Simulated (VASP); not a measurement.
# KNiF3 (Pm-3m) in VASP: single point with r2SCAN

Aim: the single point of KNiF3 with r2SCAN.

Everything below comes from runs of VASP 6.6.1. Logs are shortened: lines on timing, memory, paths and dates and some standing lists are left out, and cuts for length are marked.

### Step 1. The cell of the first run

The structure is cubic, space group Pm-3m (No. 221). Conventional cell: a = 4.000 Å, b = 4.000 Å, c = 4.000 Å, α = 90.00°, β = 90.00°, γ = 90.00°. Within 3.7 Å of K (site symmetry m-3m) lie 12 F at 2.83 Å and 8 Ni at 3.46 Å. Within 2.6 Å of Ni (site symmetry m-3m) lie 6 F at 2.00 Å. Within 2.6 Å of F (site symmetry 4/mmm) lie 2 Ni at 2.00 Å.

### Step 2. Single point, r2SCAN, collinear spin, ferromagnetic start

POSCAR reads:

```
KNiF3
1.0
    4.0000000000      0.0000000000      0.0000000000
    0.0000000000      4.0000000000      0.0000000000
    0.0000000000      0.0000000000      4.0000000000
K Ni F
1 1 3
Direct
    0.0000000000      0.0000000000      0.0000000000
    0.5000000000      0.5000000000      0.5000000000
    0.5000000000      0.5000000000      0.0000000000
    0.0000000000      0.5000000000      0.5000000000
    0.5000000000      0.0000000000      0.5000000000
```

INCAR.step1 reads:

```
  PREC = Accurate
  ENCUT = 520
  ISMEAR = 0
  SIGMA = 0.1
  LREAL = False
  LASPH = True
  NELM = 150
  ISPIN = 2
  MAGMOM = 0 2 0 0 0
  LMAXMIX = 4
  NBANDS = 32
  GGA = PE
  ALGO = Normal
  EDIFF = 1E-4
  LWAVE = True
  LCHARG = False
```

INCAR.step2 reads:

```
  PREC = Accurate
  ENCUT = 520
  EDIFF = 1E-7
  ISMEAR = 0
  SIGMA = 0.1
  LREAL = False
  LASPH = True
  NELM = 150
  ALGO = Normal
  ISIF = 2
  LWAVE = False
  LCHARG = False
  ISPIN = 2
  MAGMOM = 0 2 0 0 0
  LORBIT = 11
  LMAXMIX = 4
  METAGGA = R2SCAN
  LMIXTAU = True
  NBANDS = 32
  ISTART = 1
```

KPOINTS reads:

```
regular mesh
0
Gamma
  4 4 4
```

Potentials or basis: VASP PAW PBE potentials, release 64 (K_sv, Ni, F).

Run with:

```bash
cat potpaw_PBE.64/K_sv/POTCAR potpaw_PBE.64/Ni/POTCAR potpaw_PBE.64/F/POTCAR > POTCAR
cp INCAR.step1 INCAR
mpirun -np 1 vasp_std > vasp.out
cp INCAR.step2 INCAR
mpirun -np 1 vasp_std > vasp.out
```

OUTCAR:

```text
PREC = Accurate
   ENCUT = 520
   EDIFF = 1E-7
   ISMEAR = 0
   LREAL = False
   LASPH = True
   NELM = 150
   ISIF = 2
   ISPIN = 2
   LORBIT = 11
   METAGGA = R2SCAN
   ISTART = 1

 ion  position               nearest neighbor table
   1  0.000  0.000  0.000-   3 2.83   4 2.83   5 2.83   4 2.83   5 2.83   3 2.83   4 2.83   4 2.83
                             3 2.83   5 2.83   5 2.83   3 2.83
   2  0.500  0.500  0.500-   3 2.00   4 2.00   5 2.00   3 2.00   5 2.00   4 2.00
   3  0.500  0.500  0.000-   2 2.00   2 2.00   1 2.83   1 2.83   1 2.83   1 2.83
   4  0.000  0.500  0.500-   2 2.00   2 2.00   1 2.83   1 2.83   1 2.83   1 2.83
   5  0.500  0.000  0.500-   2 2.00   2 2.00   1 2.83   1 2.83   1 2.83   1 2.83

  LATTYP: Found a simple cubic cell.
 ALAT       =     4.0000000000

  Lattice vectors:

 A1 = (   4.0000000000,   0.0000000000,   0.0000000000)
 A2 = (   0.0000000000,   4.0000000000,   0.0000000000)
 A3 = (   0.0000000000,   0.0000000000,   4.0000000000)

Analysis of symmetry for initial positions (statically):
=====================================================================
 Subroutine PRICEL returns:
 Original cell was already a primitive cell.

 Routine SETGRP: Setting up the symmetry group for a
 simple cubic supercell.

 Subroutine GETGRP returns: Found 48 space group operations
 (whereof 48 operations were pure point group operations)
 out of a pool of 48 trial point group operations.

The static configuration has the point symmetry O_h .

Analysis of symmetry for dynamics (positions and initial velocities):
=====================================================================
 Subroutine PRICEL returns:
 Original cell was already a primitive cell.

 Routine SETGRP: Setting up the symmetry group for a
 simple cubic supercell.

 Subroutine GETGRP returns: Found 48 space group operations
 (whereof 48 operations were pure point group operations)
 out of a pool of 48 trial point group operations.

The dynamic configuration has the point symmetry O_h .

Analysis of structural, dynamic, and magnetic symmetry:
=====================================================================
 Subroutine PRICEL returns:
 Original cell was already a primitive cell.

 Routine SETGRP: Setting up the symmetry group for a
 simple cubic supercell.

 Subroutine GETGRP returns: Found 48 space group operations
 (whereof 48 operations were pure point group operations)
 out of a pool of 48 trial point group operations.

[... 119 lines left out ...]
   IVDW    =     0    specifies the selected vdW correction
   LEPSILON=     F    determine dielectric tensor
   LRPA    =     F    only Hartree local field effects (RPA)
 spin polarized calculation
 Gauss-broadening in eV      SIGMA  =   0.10
  energy-cutoff  :      520.00
  volume of cell :       64.00
 maximum number of plane-waves:      1750
 NGX is ok and might be reduce to    30
   NGX = 15   NGY = 15   NGZ = 15

 number of electron      39.9999940 magnetization       1.9999981

 Free energy of the ion-electron system (eV)
  ---------------------------------------------------
  ext. energy  EPLUGINS =         0.00000000
  ---------------------------------------------------
  free energy    TOTEN  =       -40.33193789 eV

  energy without entropy =      -40.33193789  energy(sigma->0) =      -40.33193789

 E-fermi :   1.4413     XC(G=0): -10.6539

 val. band max:        0.9722968401   @ k =   0.5000   0.5000   0.5000
 cond. band min:       3.3451544479   @ k =   0.0000   0.0000   0.0000
 fundamental gap:      2.3728576078
 Fermi energy:         1.4412998292

 spin component 1

 k-point     1 :       0.0000    0.0000    0.0000
  band No.  band energies     occupation
      1     -28.0699      1.00000
      2     -23.0167      1.00000
      3     -22.4273      1.00000
      4     -22.4272      1.00000
      5     -10.7954      1.00000
      6     -10.7954      1.00000
[... 339 lines left out ...]
     31      14.7797      0.00000
     32      16.3817      0.00000
 Fermi energy:         1.4412998292

 spin component 2

 k-point     1 :       0.0000    0.0000    0.0000
  band No.  band energies     occupation
      1     -28.0701      1.00000
      2     -22.8608      1.00000
      3     -22.2509      1.00000
      4     -22.2509      1.00000
      5     -10.7951      1.00000
      6     -10.7951      1.00000
[... 339 lines left out ...]
     31      14.8265      0.00000
     32      16.6121      0.00000

------------------------ aborting loop because EDIFF is reached ----------------------------------------

  FORCE on cell =-STRESS in cart. coord.  units (eV):
  Direction    XX          YY          ZZ          XY          YZ          ZX
  --------------------------------------------------------------------------------------
  -------------------------------------------------------------------------------------
  Total        0.1495763      0.1495763      0.1495763     -0.0000000     -0.0000000      0.0000000
  in kB        3.7444954      3.7444954      3.7444954     -0.0000000     -0.0000000      0.0000000
  external PRESSURE =       3.7444954 kB  Pullay stress =       0.0000000 kB

 VOLUME and BASIS-vectors are now :
 -----------------------------------------------------------------------------
  energy-cutoff  :      520.00
  volume of cell :       64.00
      direct lattice vectors                 reciprocal lattice vectors
     4.000000000  0.000000000  0.000000000     0.250000000  0.000000000  0.000000000
     0.000000000  4.000000000  0.000000000     0.000000000  0.250000000  0.000000000
     0.000000000  0.000000000  4.000000000     0.000000000  0.000000000  0.250000000

 POSITION                                       TOTAL-FORCE (eV/Angst)
 -----------------------------------------------------------------------------------
      0.00000      0.00000      0.00000         0.000000      0.000000      0.000000
      2.00000      2.00000      2.00000         0.000000      0.000000      0.000000
      2.00000      2.00000      0.00000         0.000000      0.000000      0.000000
      0.00000      2.00000      2.00000         0.000000      0.000000      0.000000
      2.00000      0.00000      2.00000         0.000000      0.000000      0.000000
 -----------------------------------------------------------------------------------
    total drift:                                0.000000      0.000000     -0.000000

  FREE ENERGIE OF THE ION-ELECTRON SYSTEM (eV)
  ---------------------------------------------------
  free  energy   TOTEN  =       -40.3319378908 eV

  energy  without entropy=      -40.3319378908  energy(sigma->0) =      -40.33193789

 total charge

# of ion       s       p       d       tot
------------------------------------------
    1        1.957   5.685   0.023   7.665
    2        0.288   0.386   8.116   8.791
    3        1.735   4.401   0.000   6.136
    4        1.735   4.401   0.000   6.136
    5        1.735   4.401   0.000   6.136
--------------------------------------------------
tot          7.450  19.275   8.139  34.863

 magnetization (x)

# of ion       s       p       d       tot
------------------------------------------
    1       -0.000  -0.000  -0.000  -0.001
    2        0.014   0.013   1.774   1.800
    3        0.006   0.058   0.000   0.063
    4        0.006   0.058   0.000   0.063
    5        0.006   0.058   0.000   0.063
--------------------------------------------------
tot          0.031   0.185   1.774   1.990
```

OSZICAR.step1:

```text
N       E                     dE             d eps       ncg     rms          rms(c)
DAV:   1     0.393867034440E+03    0.39387E+03   -0.20659E+04  1280   0.141E+03
DAV:   2     0.937594961009E+01   -0.38449E+03   -0.35923E+03  1376   0.381E+02
DAV:   3    -0.250719293305E+02   -0.34448E+02   -0.33854E+02  1552   0.120E+02
DAV:   4    -0.259056848419E+02   -0.83376E+00   -0.83159E+00  1816   0.173E+01
DAV:   5    -0.259173190163E+02   -0.11634E-01   -0.11632E-01  1576   0.185E+00    0.161E+01
DAV:   6    -0.228156482670E+02    0.31017E+01   -0.15923E+01  1616   0.415E+01    0.161E+01
DAV:   7    -0.228057210402E+02    0.99272E-02   -0.16895E+00  1584   0.165E+01    0.842E+00
DAV:   8    -0.227753334675E+02    0.30388E-01   -0.18740E-01  1592   0.395E+00    0.484E+00
DAV:   9    -0.227756023193E+02   -0.26885E-03   -0.22919E-02  1776   0.221E+00    0.522E-01
DAV:  10    -0.227766327843E+02   -0.10305E-02   -0.89713E-03  1800   0.865E-01    0.147E-01
DAV:  11    -0.227768753196E+02   -0.24254E-03   -0.79386E-04  1592   0.279E-01    0.962E-02
DAV:  12    -0.227769890417E+02   -0.11372E-03   -0.59266E-05  1064   0.606E-02    0.526E-02
DAV:  13    -0.227770331171E+02   -0.44075E-04   -0.35855E-05  1024   0.569E-02
   1 F= -.22777033E+02 E0= -.22777033E+02  d E =-.291883E-06  mag=     2.0000
```

It took 3.4 min on 1 thread of Intel Xeon Platinum 8259CL at 2.50GHz (Skylake/Cascade Lake), shared host; peak memory 0.21 GiB.

What came out:

| Property | Result |
| --- | --- |
| Free energy | -40.3319 eV |
| Pressure | 0.4 GPa |
| Band gap on the k mesh | 2.37 eV (least direct gap 2.67 eV) |
| Net moment | 2.00 μB per cell |
| Site moments | K -0.00; Ni +1.80; F +0.06 μB |
| Valence electrons inside the program's atomic spheres | K 7.67; Ni 8.79; F 6.14 |

Levels at points of the mesh, in eV from the valence-band top:
Spin up:
| k point | band 18 | band 19 | band 20 | band 21 | band 22 | band 23 | band 24 | band 25 |
| --- | --- | --- | --- | --- | --- | --- | --- | --- |
| (0.00, 0.00, 0.00) | -2.82 | -1.95 | -1.95 | -1.95 | 4.78 | 8.41 | 8.41 | 10.69 |
| (0.50, 0.00, 0.00) | -1.94 | -1.33 | -1.24 | -1.24 | 7.79 | 8.37 | 9.42 | 11.16 |
| (0.50, 0.50, 0.00) | -1.25 | -1.25 | -1.05 | 0.00 | 8.80 | 10.05 | 10.73 | 10.73 |
| (0.50, 0.50, 0.50) | -1.01 | -1.01 | 0.00 | 0.00 | 8.64 | 8.64 | 8.64 | 11.88 |
Spin down:
| k point | band 16 | band 17 | band 18 | band 19 | band 20 | band 21 | band 22 | band 23 |
| --- | --- | --- | --- | --- | --- | --- | --- | --- |
| (0.00, 0.00, 0.00) | -2.90 | -1.00 | -1.00 | -1.00 | 2.37 | 2.38 | 5.02 | 8.42 |
| (0.50, 0.00, 0.00) | -3.11 | -0.98 | -0.39 | -0.39 | 2.38 | 3.13 | 8.30 | 8.42 |
| (0.50, 0.50, 0.00) | -2.60 | -0.39 | -0.39 | -0.16 | 2.67 | 4.19 | 9.11 | 10.07 |
| (0.50, 0.50, 0.50) | -2.58 | -0.13 | -0.13 | -0.13 | 4.19 | 4.19 | 8.71 | 8.71 |

Caveat: the PAW data sets were made with another functional, which shifts forces and pressure a little; a cell with one magnetic atom can't hold antiferromagnetic order, which such compounds often take. A k mesh can miss the band edges.
